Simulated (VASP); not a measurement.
# LaOF: the relaxed cell at several levels, part 3 of 3

Aim: relax LaOF at several levels and hold each cell against experiment. The start is a cell from a database of measured crystal structures.

VASP 6.6.1, plane waves and PAW; the level of theory is named at each step.

So far. Step 3 (Relaxation with LDA): It ends at 15.24 Å³/atom, -6.0 % from the start, with -0.01 GPa left. The conventional cell has a = 4.001 and c = 5.715 Å. Step 4 (Relaxation with PBE): It ends at 16.34 Å³/atom, +0.8 % from the start, with -0.02 GPa left. The conventional cell has a = 4.092 and c = 5.855 Å.

### 5. Relaxation with r2SCAN (continued)

Level of this step: r2SCAN; plane waves and PAW (La, O, F) (VASP).

The steps of the relaxation:

```
step  energy less that of the first step (eV)  largest force (eV/Å)  pressure (GPa)  volume (Å³)
   1                                   0.0000                0.0033           -1.03        97.26
   2                                  -0.0010                0.1316            0.84        95.80
   3                                  -0.0026                0.0742            0.00        96.45
   4                                  -0.0029                0.0091            0.00        96.38
```

```
conventional cell, symmetrised  before  after  change
                         a (Å)   4.085  4.071  -0.3 %
                         b (Å)   4.085  4.071  -0.3 %
                         c (Å)   5.830  5.816  -0.2 %
              volume (Å³/atom)   16.21  16.06  -0.9 %
```

The relaxed structure:

```cif
data_structure
_symmetry_space_group_name_H-M 'P 1'
_symmetry_Int_Tables_number 1
_cell_length_a 4.0709
_cell_length_b 4.0709
_cell_length_c 5.8160
_cell_angle_alpha 90.000
_cell_angle_beta 90.000
_cell_angle_gamma 90.000
_cell_volume 96.38
loop_
_atom_site_label
_atom_site_type_symbol
_atom_site_fract_x
_atom_site_fract_y
_atom_site_fract_z
_atom_site_occupancy
La1 La 0.50000 0.00000 0.78432 1
La2 La 0.00000 0.50000 0.21568 1
O3 O 0.00000 0.00000 0.00000 1
O4 O 0.50000 0.50000 0.00000 1
F5 F 0.00000 0.00000 0.50000 1
F6 F 0.50000 0.50000 0.50000 1
```

It ends at 16.06 Å³/atom, -0.9 % from the start, with 0.00 GPa left. The conventional cell has a = 4.071 and c = 5.816 Å.

### 6. Relaxation with PBEsol + D3(BJ)

This step: PBEsol with D3(BJ); plane waves and PAW (La, O, F) (VASP 6.6.1).

A dispersion term adds the long-range attraction that semilocal functionals lack. D3 with Becke-Johnson damping keeps a finite attraction at short range.

Input file INCAR:

```
SYSTEM = LaOF
PREC = Accurate
ENCUT = 560
EDIFF = 1E-06
NELM = 100
ISMEAR = -1
SIGMA = 0.05
LREAL = .FALSE.
ALGO = Normal
GGA = PS
IVDW = 12
NBANDS = 30
LASPH = .TRUE.
LORBIT = 11
LWAVE = .FALSE.
LCHARG = .FALSE.
KPAR = 2
IBRION = 2
NSW = 60
ISIF = 3
EDIFFG = -0.01
```

Input file POSCAR:

```
LaOF
1.0
    4.0847000000      0.0000000000      0.0000000000
    0.0000000000      4.0847000000      0.0000000000
    0.0000000000      0.0000000000      5.8295000000
La O F
2 2 2
Direct
    0.5000000000      0.0000000000      0.7849000000
    0.0000000000      0.5000000000      0.2151000000
    0.0000000000      0.0000000000      0.0000000000
    0.5000000000      0.5000000000      0.0000000000
    0.0000000000      0.0000000000      0.5000000000
    0.5000000000      0.5000000000      0.5000000000
```

Input file KPOINTS:

```
Automatic mesh
0
Gamma
6 6 4
0 0 0
```

PAW data sets: La, O and F (PBE family, release 64).

On the command line:

```bash
mpirun -np 2 vasp_std
```

The program printed:

```text
[banner, memory and clock lines left out]
running    2 mpi-ranks, on    1 nodes
[...]
[... a notice as in an earlier step ...]

 LDA part: xc-table for (Slater+PW92), standard interpolation
 POSCAR, INCAR and KPOINTS ok, starting setup
[...]
entering main loop
       N       E                     dE             d eps       ncg     rms          rms(c)
[... 18 cycles as in an earlier step ...]
   1 F= -.49637030E+02 E0= -.49637030E+02  d E =-.496370E+02
[... from here on, the cycles between the ionic steps are left out ...]
   2 F= -.49663765E+02 E0= -.49663765E+02  d E =-.267353E-01
   3 F= -.49724998E+02 E0= -.49724998E+02  d E =-.879682E-01
   4 F= -.49731296E+02 E0= -.49731296E+02  d E =-.629869E-02
   5 F= -.49731305E+02 E0= -.49731305E+02  d E =-.630768E-02
[...]
reached required accuracy - stopping structural energy minimisation
```

Elapsed: 96 s, on 2 MPI ranks of Intel Xeon 6975P-C (Granite Rapids), shared host; peak memory 0.56 GiB; 3.2 min of CPU time.

From OUTCAR (step 6):

```text
 Edisp (eV)   -1.31227

 Edisp (eV)   -1.31202

  Total      -0.00014    -0.00014    -0.02835     0.00000     0.00000    -0.00000
  in kB      -0.00242    -0.00242    -0.49216     0.00000     0.00000    -0.00000
  external pressure =       -0.17 kB  Pullay stress =        0.00 kB

 POSITION                                       TOTAL-FORCE (eV/Angst)
 -----------------------------------------------------------------------------------
      2.00600      0.00000      4.48687        -0.000000     -0.000000      0.002473
      4.01200      2.00600      1.24580         0.000000      0.000000     -0.002473
      0.00000      0.00000      0.00000         0.000000      0.000000      0.000000
      2.00600      2.00600      0.00000        -0.000000     -0.000000      0.000000
     -0.00000      0.00000      2.86634         0.000000      0.000000      0.000000
      2.00600      2.00600      2.86634        -0.000000      0.000000      0.000000
 -----------------------------------------------------------------------------------
    total drift:                                0.000000      0.000000     -0.000000

  FREE ENERGIE OF THE ION-ELECTRON SYSTEM (eV)
  ---------------------------------------------------
  free  energy   TOTEN  =       -49.7313054226 eV

  energy  without entropy=      -49.7313054226  energy(sigma->0) =      -49.73130542

[... 2 parts as in an earlier step ...]

[... 2 further parts left out ...]
[key lines of the parts left out:]
E-fermi :   6.1470
```

It ends at 15.38 Å³/atom, -5.1 % from the start, with -0.02 GPa left. The conventional cell has a = 4.012 and c = 5.733 Å. Against plain PBEsol, the dispersion term moves a by -0.6 % and c by -0.7 %.

### 7. The cells as a table

This step: relaxed cells at several levels; plane waves and PAW (VASP 6.6.1).

This step runs nothing: it gathers the runs above.

Lengths are those of the conventional cell; cost is the wall time of each run, as given at its step, times its ranks, without the set-up around it. Results by level, by row:

```
          level  volume (Å³/atom)  change from the start (%)  a (Å)  c (Å)  cost (core minutes)
         PBEsol             15.68                       -3.3  4.037  5.773                 2.67
            LDA             15.24                         -6  4.001  5.715                  2.8
            PBE             16.34                        0.8  4.092  5.855                 2.43
         r2SCAN             16.06                       -0.9  4.071  5.816                  6.9
PBEsol + D3(BJ)             15.38                       -5.1  4.012  5.733                  3.2
```

### 8. Results

| Item | Value |
| --- | --- |
| volume, PBEsol | 15.68 Å³/atom |
| volume, LDA | 15.24 Å³/atom |
| volume, PBE | 16.34 Å³/atom |
| volume, r2SCAN | 16.06 Å³/atom |
| volume, PBEsol + D3(BJ) | 15.38 Å³/atom |

In words: For LaOF the levels give volumes between 15.24 Å³/atom (LDA) and 16.34 Å³/atom (PBE), a spread of 7.2 %, while the cost of the finished runs spans a factor of 2.8. Against the volume of the start, a cell from experiment, PBE comes nearest (+0.8 %) and LDA lies farthest (-6.0 %); thermal expansion is in that cell alone. Within 2 % of it: PBE and r2SCAN. The costs hold the number of ionic steps as well as the price of the functional. Against the listed lengths the levels give a from -2.1 % to +0.2 % and c from -2.0 % to +0.4 %. Adding D3(BJ) to PBEsol changes the volume by -1.9 % (a by -0.6 % and c by -0.7 %). Within 0.02 Å all end in space group P4/nmm; the runs can't lower the symmetry of the start. Each is a single relaxation on the plane waves of the start cell, so larger changes of volume carry a basis-set error that was not tested here. Zero-point and thermal expansion are not included.

[Lines on the potential files, build, host, timing and source positions are cut from VASP's logs without a mark.]

[Logs are printed without paths, hosts, clocks, repeated set-up lines and the standing remarks that a program may print on its own settings, such as how far it seeks lower states.]

[Hosts, paths, dates, database ids (printed as entryN), source tags and the programs' standing remarks are cut or masked in the printed files.]

[A measured line is paired with the nearest computed mode of its activity, which favours agreement.]

[In band tables of VASP the shares of atoms and orbitals are scaled to a sum of 1 inside the atoms' spheres.]
